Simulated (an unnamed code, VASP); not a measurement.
**Cross-check of PbF2 (Fluorocronite) between VASP and the unnamed code**

Aim: how closely do two programs agree when they are given the same cell, functional and k mesh? The cell is taken from a series of runs on this material, whose earlier steps may have relaxed, scaled, displaced or heated it; both programs get it as it stands.

Main program and level: unnamed code; plane waves, with VASP 6.6.1 beside it; RPBE.

## 1. The starting structure

Symmetry: Fm-3m, No. 225, cubic system. Conventional cell: a = 5.927 Å, b = 5.927 Å, c = 5.927 Å, α = 90.00°, β = 90.00°, γ = 90.00°. Pb has 8 F at 2.57 Å nearest. Nearest to F lie 4 Pb at 2.57 Å. Farther neighbours and most contacts between anions are not listed.

Structure file:

```xyz
3
Lattice="0.0000 2.9637 2.9637 2.9637 0.0000 2.9637 2.9637 2.9637 0.0000" Properties=species:S:1:pos:R:3 pbc="T T T"
Pb    0.0000    0.0000    0.0000
F     1.4818    1.4818    1.4818
F     4.4455    4.4455    4.4455
```

## 2. VASP: relaxation of cell and atoms, RPBE

The relaxed volume is the usual yardstick between codes: in a stiff, nearly cubic crystal its relative difference is about their pressure difference at one cell divided by the bulk modulus.

Lines of VASP's logs that name or quote its potential files are left out.

Input file INCAR:

```
SYSTEM = PbF2
PREC = Accurate
ENCUT = 600
EDIFF = 1E-6
ISMEAR = 0
SIGMA = 0.02
LREAL = .FALSE.
LASPH = .TRUE.
NELM = 60
ALGO = Normal
ISIF = 3
LWAVE = .FALSE.
LCHARG = .FALSE.
GGA = RP
IBRION = 2
NSW = 100
EDIFFG = -0.005
```

Input file POSCAR:

```
PbF2
1.0
    0.0000000000      2.9636600000      2.9636600000
    2.9636600000      0.0000000000      2.9636600000
    2.9636600000      2.9636600000      0.0000000000
Pb F
1 2
Direct
    0.0000000000      0.0000000000      0.0000000000
    0.2500000000      0.2500000000      0.2500000000
    0.7500000000      0.7500000000      0.7500000000
```

Input file KPOINTS:

```
regular mesh
0
G
  6 6 6
  0 0 0
```

Potentials, in the order of the species: Pb_d and F (PBE family, release 64).

Started as:

```console
mpirun -np 1 vasp_std > vasp.out
```

Numbers of over 12 decimals in the logs are rounded to 6 here.

The program printed:

```text
[banner, memory and clock lines left out]
POSCAR found type information on POSCAR PbF
 POSCAR found :  2 types and       3 ions
|                                                                             |
|                                                                             |
|     You enforced a specific xc type in the INCAR file but a different       |
|     [... a line on the potential file left out ...]
|     I HOPE YOU KNOW WHAT YOU ARE DOING!                                     |
|                                                                             |

 LDA part: xc-table for (Slater+PW92), standard interpolation
 POSCAR, INCAR and KPOINTS ok, starting setup
 FFT: planning ... GRIDC
 FFT: planning ... GRID_SOFT
 FFT: planning ... GRID
 WAVECAR not read
 entering main loop
N       E                     dE             d eps       ncg     rms          rms(c)
DAV:   1     0.327482250787E+03    0.32748E+03   -0.16358E+04   576   0.199E+03
DAV:   2     0.104826972456E+02   -0.31700E+03   -0.30655E+03   674   0.487E+02
DAV:   3    -0.147174120038E+02   -0.25200E+02   -0.25006E+02   656   0.154E+02
DAV:   4    -0.154101016412E+02   -0.69269E+00   -0.69205E+00   630   0.269E+01
DAV:   5    -0.154345386443E+02   -0.24437E-01   -0.24435E-01   640   0.510E+00    0.820E+00
DAV:   6    -0.134373790035E+02    0.19972E+01   -0.10370E+01   732   0.272E+01    0.267E+00
DAV:   7    -0.134557857002E+02   -0.18407E-01   -0.45249E-01   588   0.471E+00    0.161E+00
DAV:   8    -0.134750864139E+02   -0.19301E-01   -0.11542E-01   578   0.438E+00    0.515E-01
DAV:   9    -0.134727009600E+02    0.23855E-02   -0.20386E-02   678   0.118E+00    0.114E-01
DAV:  10    -0.134746675567E+02   -0.19666E-02   -0.23701E-03   576   0.426E-01    0.305E-02
DAV:  11    -0.134746798378E+02   -0.12281E-04   -0.10831E-04   622   0.102E-01    0.103E-02
DAV:  12    -0.134746893523E+02   -0.95144E-05   -0.17554E-05   580   0.410E-02    0.289E-03
DAV:  13    -0.134746893547E+02   -0.24766E-08   -0.15020E-06   478   0.138E-02
   1 F= -.13474689E+02 E0= -.13474689E+02  d E =-.134747E+02
       N       E                     dE             d eps       ncg     rms          rms(c)
DAV:   1    -0.159997608160E+02   -0.25251E+01   -0.68800E+01   730   0.129E+02    0.112E+01
DAV:   2    -0.137715702183E+02    0.22282E+01   -0.98351E+00   606   0.334E+01    0.232E+00
DAV:   3    -0.135793764875E+02    0.19219E+00   -0.50800E-01   694   0.116E+01    0.101E+00
DAV:   4    -0.135473439005E+02    0.32033E-01   -0.17753E-01   692   0.625E+00    0.314E-01
DAV:   5    -0.135478070113E+02   -0.46311E-03   -0.15094E-02   578   0.166E+00    0.131E-01
DAV:   6    -0.135470287423E+02    0.77827E-03   -0.36073E-03   776   0.887E-01    0.369E-02
DAV:   7    -0.135470148159E+02    0.13926E-04   -0.17965E-04   580   0.110E-01    0.976E-03
DAV:   8    -0.135470143374E+02    0.47852E-06   -0.28819E-05   600   0.753E-02    0.349E-03
DAV:   9    -0.135470142099E+02    0.12747E-06   -0.34094E-06   592   0.262E-02
   2 F= -.13547014E+02 E0= -.13547014E+02  d E =-.723249E-01
       N       E                     dE             d eps       ncg     rms          rms(c)
DAV:   1    -0.135576302957E+02   -0.10616E-01   -0.26890E-01   732   0.746E+00    0.735E-01
DAV:   2    -0.135482634495E+02    0.93668E-02   -0.45853E-02   610   0.215E+00    0.154E-01
DAV:   3    -0.135474364590E+02    0.82699E-03   -0.25109E-03   734   0.762E-01    0.692E-02
DAV:   4    -0.135473116414E+02    0.12482E-03   -0.75982E-04   692   0.405E-01    0.231E-02
DAV:   5    -0.135473240753E+02   -0.12434E-04   -0.10637E-04   594   0.128E-01    0.156E-02
DAV:   6    -0.135473177435E+02    0.63318E-05   -0.31497E-05   736   0.714E-02    0.241E-03
DAV:   7    -0.135473178064E+02   -0.62888E-07   -0.17440E-06   504   0.118E-02
   3 F= -.13547318E+02 E0= -.13547318E+02  d E =-.726285E-01
[... lines that VASP prints between these steps are left out, but for these:]
 reached required accuracy - stopping structural energy minimisation
```

Parts of OUTCAR (step 2):

```text
 ion  position               nearest neighbor table
   1  0.000  0.000  0.000-   3 2.57   3 2.57   3 2.57   2 2.57   2 2.57   2 2.57   3 2.57   2 2.57

   2  0.250  0.250  0.250-   1 2.57   1 2.57   1 2.57   1 2.57
   3  0.750  0.750  0.750-   1 2.57   1 2.57   1 2.57   1 2.57

----------------------------------------------------------------------------------------

  volume of cell :      52.0613

  direct lattice vectors                    reciprocal lattice vectors
     0.000000000  2.963660000  2.963660000    -0.168710311  0.168710311  0.168710311
     2.963660000  0.000000000  2.963660000     0.168710311 -0.168710311  0.168710311
     2.963660000  2.963660000  0.000000000     0.168710311  0.168710311 -0.168710311

 Following reciprocal coordinates:
            Coordinates               Weight
  0.000000  0.000000  0.000000      1.000000
  0.166667  0.000000  0.000000      8.000000
  0.333333  0.000000  0.000000      8.000000
  0.500000  0.000000  0.000000      4.000000
  0.166667  0.166667  0.000000      6.000000
  0.333333  0.166667  0.000000     24.000000
  0.500000  0.166667  0.000000     24.000000
 -0.333333  0.166667  0.000000     24.000000
 -0.166667  0.166667  0.000000     12.000000
  0.333333  0.333333  0.000000      6.000000
  0.500000  0.333333  0.000000     24.000000
 -0.333333  0.333333  0.000000     12.000000
  0.500000  0.500000  0.000000      3.000000
  0.500000  0.333333  0.166667     24.000000
 -0.333333  0.333333  0.166667     24.000000
 -0.333333  0.500000  0.166667     12.000000
   k-points           NKPTS =     16   k-points in BZ     NKDIM =     16   number of bands    NBANDS=     18
   number of dos      NEDOS =    301   number of ions     NIONS =      3
   total plane-waves  NPLWV =  46656
   dimension x,y,z NGX =    36 NGY =   36 NGZ =   36
   dimension x,y,z NGXF=    72 NGYF=   72 NGZF=   72
   ions per type =               1   2
[...]
17       8.1613      0.00000
     18      13.1502      0.00000

 k-point     6 :       0.3333    0.1667    0.0000
  band No.  band energies     occupation
      1     -19.3255      2.00000
      2     -19.0824      2.00000
      3     -13.3431      2.00000
      4     -13.3358      2.00000
      5     -13.3173      2.00000
      6     -13.3129      2.00000
      7     -13.2576      2.00000
      8      -4.2503      2.00000
      9      -1.3043      2.00000
     10      -1.2610      2.00000
     11      -0.4966      2.00000
     12      -0.3967      2.00000
     13      -0.2103      2.00000
     14       0.6574      2.00000
     15       6.4490      0.00000
     16       8.2796      0.00000
     17       8.4489      0.00000
     18      12.8971      0.00000

 k-point     7 :       0.5000    0.1667    0.0000
  band No.  band energies     occupation
      1     -19.2357      2.00000
      2     -19.1637      2.00000
      3     -13.3449      2.00000
      4     -13.3399      2.00000
      5     -13.3032      2.00000
      6     -13.2935      2.00000
      7     -13.2199      2.00000
      8      -4.5076      2.00000
      9      -1.4271      2.00000
     10      -1.2418      2.00000
     11      -0.7615      2.00000
     12      -0.3013      2.00000
     13      -0.2866      2.00000
     14       1.1008      2.00000
     15       6.4733      0.00000
     16       8.1206      0.00000
     17       8.6664      0.00000
     18      12.6901      0.00000

 k-point     8 :      -0.3333    0.1667    0.0000
  band No.  band energies     occupation
      1     -19.2631      2.00000
      2     -19.1387      2.00000
      3     -13.3424      2.00000
      4     -13.3400      2.00000
      5     -13.3145      2.00000
      6     -13.2894      2.00000
      7     -13.2318      2.00000
      8      -4.4385      2.00000
      9      -1.3730      2.00000
     10      -1.0206      2.00000
     11      -0.9807      2.00000
     12      -0.4507      2.00000
     13      -0.1675      2.00000
     14       1.0229      2.00000
     15       6.5809      0.00000
     16       8.0388      0.00000
     17       8.6005      0.00000
     18      13.1622      0.00000

------------------------ aborting loop because EDIFF is reached ----------------------------------------

  FORCE on cell =-STRESS in cart. coord.  units (eV):
  Direction    XX          YY          ZZ          XY          YZ          ZX
  --------------------------------------------------------------------------------------
  augment   157.43672   157.43672   157.43672    -0.00005    -0.00005    -0.00005
  -------------------------------------------------------------------------------------
  Total        0.0024017      0.0024017      0.0024017     -0.0000000      0.0000000      0.0000000
  in kB        0.0680979      0.0680979      0.0680979     -0.0000000      0.0000000      0.0000000
  external PRESSURE =       0.0680979 kB  Pullay stress =       0.0000000 kB

 VOLUME and BASIS-vectors are now :
 -----------------------------------------------------------------------------
  energy-cutoff  :      600.00
  volume of cell :       56.51
      direct lattice vectors                 reciprocal lattice vectors
     0.000000000  3.045725339  3.045725339    -0.164164507  0.164164507  0.164164507
     3.045725339  0.000000000  3.045725339     0.164164507 -0.164164507  0.164164507
     3.045725339  3.045725339 -0.000000000     0.164164507  0.164164507 -0.164164507

 POSITION                                       TOTAL-FORCE (eV/Angst)
 -----------------------------------------------------------------------------------
      0.00000      0.00000      0.00000         0.000000      0.000000      0.000000
      1.52286      1.52286      1.52286         0.000000      0.000000      0.000000
      4.56859      4.56859      4.56859        -0.000000     -0.000000     -0.000000
 -----------------------------------------------------------------------------------
    total drift:                                0.000000      0.000000      0.000000

  FREE ENERGIE OF THE ION-ELECTRON SYSTEM (eV)
  ---------------------------------------------------
  free  energy   TOTEN  =       -13.5473178064 eV

  energy  without entropy=      -13.5473178064  energy(sigma->0) =      -13.54731781

 reached required accuracy - stopping structural energy minimisation

[... 8 further parts left out ...]
```

CONTCAR:

```
PbF2
   1.00000000000000
     0.0000000000000000    3.0457253393974768    3.0457253393974768
     3.0457253393974768    0.0000000000000000    3.0457253393974768
     3.0457253393974768    3.0457253393974768   -0.0000000000000000
  Pb              F
     1     2
Direct
     0.0000000000000000    0.0000000000000000    0.0000000000000000
     0.2500000000000000    0.2500000000000000    0.2500000000000000
     0.7500000000000000    0.7500000000000000    0.7500000000000000
```

## 3. The unnamed code: relaxation of cell and atoms, RPBE

The unnamed code runs on its default PAW (the set named soft_2) files.

The same cell, functional, mesh and smearing now go to the unnamed code, which takes its cutoff from its data sets.

Input file input.yaml:

```yaml
crystal:
  lattice:
    - [0.0, 2.96366, 2.96366]
    - [2.96366, 0.0, 2.96366]
    - [2.96366, 2.96366, 0.0]
  atoms:
    - { symbol: Pb, position: [0.0, 0.0, 0.0] }
    - { symbol: F, position: [0.25, 0.25, 0.25] }
    - { symbol: F, position: [0.75, 0.75, 0.75] }
kpoints:
  mp_grid: { grid: [6, 6, 6] }
hamiltonian:
  xc: rpbe
scf:
  occupations: { method: gaussian, width: 0.02 }
output:
  forces: true
  stress: true
  eigenvalues: true
relax:
  adjacent_minimum: "off"
  f_tol: 0.005
  max_steps: 80
  cell: { stress_tol: 0.05 }
```

Started as:

```console
dft run input.yaml --threads 4 --pin off --max-ram 7168MiB --backend cpu --events-out ev --progress --plain --runs-dir out
```

The program printed:

```text
Engine: dft, aarch64-unknown-linux-gnu
Pseudopotentials: kind: paw
Pseudopotential: Pb, paw, valence charge 14, recommended cutoff 420 eV (normal), Pb.paw
Pseudopotential: F, paw, valence charge 7, recommended cutoff 420 eV (normal), F.paw
Functional definition: RPBE
  parameter kappa = 0.804
  parameter beta = 0.066725
  exchange = rpbe_x(kappa = kappa, mu = beta*pi^2/3)
  correlation = pbe_c(beta = beta)
Crystal: 3 atoms, lattice volume = 52.061 Å³
Basis set: ecut = 420 eV, 965 PW (Γ), exchange–correlation on 60×60×60 points (8 copies of the dense FFT grid, shifted against one another)
Bands: 18, of which v1, the nominal top of the filled ones, is band 14 counted from 1 (13 counted from 0)
Symmetry: 48 space group operations
Space group: Fm-3m (ITA 225), of the structure as read, at distance tolerance 3.7e-5 Å
k-points: 16 of 216
Non-local potential: Pb, projectors of the file, l = 0: 2, l = 1: 2, l = 2: 2, l = 3: 2
Non-local potential: F, projectors of the file, l = 0: 2, l = 1: 2, l = 2: 1
PAW form: soft (Blöchl's): semilocal exchange-correlation on the pseudo side does not see the compensation charge
PAW frozen core: Pb, regenerated for the run's functional, and the local potential with it (the file was generated under x = pbe(κ = 0.804, μ = 0.219515), c = pbe(β = 0.066725))
PAW frozen core: F, regenerated for the run's functional, and the local potential with it (the file was generated under x = pbe(κ = 0.804, μ = 0.219515), c = pbe(β = 0.066725))
PAW one-centre angular grid: Pb, 590 points (default); XC on 64 Gauss nodes
PAW one-centre angular grid: F, 110 points (default); XC on 64 Gauss nodes
Initial density: superposition of atomic densities (neutral atoms: chi_scale 0, normalization atom), corrected by the library's trained network
Initial wavefunctions: pseudopotential atomic-orbital guess
Functional: x = rpbe, c = pbe(β = 0.066725)
SCF iter   1: F=—  HF=-13544.097379 eV  |F-HF|=—  |Δ(HF+E_count)|=         —  Δρ=5.02e-3  dr2=1.24e-2  ethr=1.77e-3  ⟨swp⟩=5.8  Hψ=1421  notcnv=0
preconditioner: auto → none  [insulator: Δε(μ)=4.622 eV  Ē_g=17.424 eV  σ=0.020 eV  W_gap=1.00  n_scr=14 (ndim 8)  ℏωp=27.2 eV  f_vac=0.132  D(μ)=0.00/eV (n_scr^D=0)  ε∞_Penn≈3.4]
SCF iter   2: F=—  HF=-13544.095294 eV  |F-HF|=—  |Δ(HF+E_count)|=   2.08e-3  Δρ=3.52e-3  dr2=2.84e-3  ethr=4.41e-5  ⟨swp⟩=2.4  Hψ=703  notcnv=0
SCF iter   3: F=—  HF=-13544.094610 eV  |F-HF|=—  |Δ(HF+E_count)|=   6.84e-4  Δρ=8.08e-4  dr2=2.61e-4  ethr=1.01e-5  ⟨swp⟩=2.1  Hψ=572  notcnv=0
SCF iter   4: F=—  HF=-13544.094662 eV  |F-HF|=—  |Δ(HF+E_count)|=   5.15e-5  Δρ=2.87e-4  dr2=2.04e-5  ethr=9.33e-7  ⟨swp⟩=3.0  Hψ=520  notcnv=0
SCF iter   5: F=—  HF=-13544.094642 eV  |F-HF|=—  |Δ(HF+E_count)|=   1.97e-5  Δρ=2.33e-5  dr2=1.67e-7  ethr=7.29e-8  ⟨swp⟩=2.0  Hψ=464  notcnv=0
SCF iter   6: F=-13544.094643 eV  HF=-13544.094643 eV  |F-HF|=6.64e-10  |Δ(HF+E_count)|=   4.16e-7  Δρ=4.08e-6  dr2=6.74e-9  ethr=3.57e-10  ⟨swp⟩=5.8  Hψ=1337  notcnv=0
SCF 1 converged in 6 iterations: F = -13544.094643 eV  dr2 = 6.74e-9
  greatest PAW one-centre occupation: 0.984 electrons in one spin orbital (limit 2), on the Pb atom at site 0 (counted from 0), in its partial waves of l = 2
relax step   1: F+E_penalty+E_count = -13544.09464253 eV  Δ(F+E_penalty+E_count) = +0.000e0 eV  max|allowed force component| = 1.542e-17 eV/Å  Δτ_max = 0.0000 Å  P = +5.941 GPa  Ω = 52.061 Å³  (6 SCF iters, dr2 threshold 1.00e-7 eV, accepted)
[...]
relax step   5: F+E_penalty+E_count = -13544.17278072 eV  Δ(F+E_penalty+E_count) = -1.643e-2 eV  max|allowed force component| = 7.055e-17 eV/Å  Δτ_max = 0.0000 Å  P = +0.611 GPa  Ω = 56.113 Å³  stress off target by 6.11e-1 GPa  SCF on the basis re-selected at this cell (its energy is not comparable with the rows above)  (7 SCF iters)
[...]
relax step   6: F+E_penalty+E_count = -13544.17262118 eV  Δ(F+E_penalty+E_count) = +1.595e-4 eV  max|allowed force component| = 6.630e-17 eV/Å  Δτ_max = 0.0000 Å  P = +0.084 GPa  Ω = 56.608 Å³  energy of the carried Pulay correction = -1.225e-3 eV  (5 SCF iters, dr2 threshold 3.00e-7 eV, accepted)
[...]
relax step   7: F+E_penalty+E_count = -13544.17243708 eV  Δ(F+E_penalty+E_count) = +1.841e-4 eV  max|allowed force component| = 7.671e-17 eV/Å  Δτ_max = 0.0000 Å  P = +0.001 GPa  Ω = 56.687 Å³  energy of the carried Pulay correction = -1.430e-3 eV  (5 SCF iters, dr2 threshold 1.74e-8 eV, accepted)
[...]
relax step   8: F+E_penalty+E_count = -13544.17412591 eV  Δ(F+E_penalty+E_count) = -1.689e-3 eV  max|allowed force component| = 6.129e-17 eV/Å  Δτ_max = 0.0000 Å  P = +0.021 GPa  Ω = 56.687 Å³  stress off target by 2.09e-2 GPa  SCF on the basis re-selected at this cell (its energy is not comparable with the rows above)  (6 SCF iters)
basis re-selected at this cell: Δ(F+E_penalty+E_count) = -1.689e-3 eV, ΔP = +0.020 GPa vs the last step (what re-selecting the basis moved, of the pressure what is left beyond the Pulay correction that the steps carried, after the strain that the cell walked since its last selection, with what the two solves' SCF thresholds leave and, on support functions, any second-order correction that the steps lacked; it is no m [...]
SCF converged after 6 iterations
Free energy (F): -13544.174126 eV
Harris-Foulkes:  -13544.174126 eV  (|F-HF|=1.46e-11)
Internal energy: -13544.174126 eV  (E = F + TS)
E sigma→0 (E₀):  -13544.174126 eV
Fermi energy:    6.265958 eV
--- Per-component energies (eV) ---
  E_band       = -144.499652
  E_kinetic    = 697.653446
  E_local      = -2347.988280  (includes V_loc(G=0)·N_el)
  E_nonlocal   = 494.526469
  E_hartree    = 903.024836
  E_xc         = -382.988527
  E_vxc        = -337.906597  (∫ρ·V_xc dr)
  E_paw        = -10819.652964  (= ΣΔE_a)
  E_vpaw       = -456.838556  (= ΣTr[D̂ρ^β])
  E_aug_tail   = 0.004168  (compensation charges beyond the density's cutoff)
  E_ewald      = -2088.785731
  E_core_change = 0.032458  (= ΣΔE_core)
  E_smearing   = -0.000000  (= −TS)
  E_closure    = -0.000000  (closes the sum)
  Σ components = -13544.174126   (vs F -13544.174126, Δ=0.00e0)
--- Forces (eV/Å), atoms counted from 1 ---
  atom   1  Pb    -0.00000000     0.00000000    -0.00000000
  atom   2  F     -0.00000000    -0.00000000    -0.00000000
  atom   3  F      0.00000000     0.00000000     0.00000000
  max |Σ_I F_I| component: 1.85e-17 eV/Å
--- Stress (GPa, compression-positive) ---
        0.020893      -0.000000      -0.000000
       -0.000000       0.020893      -0.000000
       -0.000000      -0.000000       0.020893
  P = ⅓ Tr σ = 0.0209 GPa (0.209 kbar)
--- Band table (eV; the first three rows and the last of 16) ---
  k-point 0: bands = [... 10 lower, 2.0449, 2.5077, 2.5077, 2.5077, 10.7475, 10.7475, 10.7475, 14.7002]
  k-point 1: bands = [... 10 lower, 2.0069, 2.4667, 2.4667, 2.9899, 10.0403, 10.9217, 10.9217, 15.9569]
  k-point 2: bands = [... 10 lower, 1.9348, 2.3852, 2.3852, 3.6963, 9.3338, 11.2739, 11.2739, 17.1416]
  k-point 15: bands = [... 10 lower, 2.3417, 2.8334, 2.9097, 3.9536, 9.2773, 10.7714, 11.4598, 14.1356]
--- Relaxed structure (6 steps of the walk, 6 accepted, 2 SCFs on fresh bases) ---
  F+E_penalty+E_count = -13544.17412591 eV   max|allowed force component| = 6.129e-17 eV/Å   (the final SCF, on the basis selected at the relaxed cell)
  cell:  # Å, volume = 56.6869 Å³
    - [0, 3.048954, 3.048954]
    - [3.048954, 0, 3.048954]
    - [3.048954, 3.048954, 0]
  atoms:
    - { symbol: Pb, position: [0, 0, 0] }
    - { symbol: F, position: [0.250000, 0.250000, 0.250000] }
    - { symbol: F, position: [0.75, 0.75, 0.75] }
```

Wall time 3.2 s (4 threads of Arm Neoverse V1, shared host); peak memory 0.39 GiB.

## 4. Differences

Known differences besides the potentials themselves: the cutoff is 420 eV in the unnamed code and 600 eV in VASP; the unnamed code makes its cores anew for this functional, VASP keeps those of its PBE data sets; the unnamed code adds a Pulay correction to the stress that steers its cell, VASP none. Total energies have different zeros and are not compared.

Both answers:

| quantity | unnamed code | VASP | difference |
| --- | --- | --- | --- |
| volume (Å³) | 56.69 | 56.51 | +0.32 % |
| edge a after relaxation, in the typed setting (Å) | 4.312 | 4.307 | +0.11 % |

## 5. Results

```json
{
 "difference in volume (relaxation of cell and atoms, RPBE)": "0.32 %"
}
```

The difference in volume is 0.32 % (relaxation of cell and atoms, RPBE), within the 1.2 % picked in this series as the mark of a large difference, as far as the stopping tolerances let one tell. How closely two codes agree says nothing of how well the functional describes the real material.

[Lines on the potential files, build, host, timing and source positions are cut from VASP's logs without a mark.]

[Logs are printed without paths, hosts, clocks, repeated set-up lines and the standing remarks that a program may print on its own settings, such as how far it seeks lower states.]

[Hosts, paths, dates, database ids (printed as entryN), source tags and the programs' standing remarks are cut or masked in the printed files.]

[VASP runs that did not converge can be left out without a line of their own.]
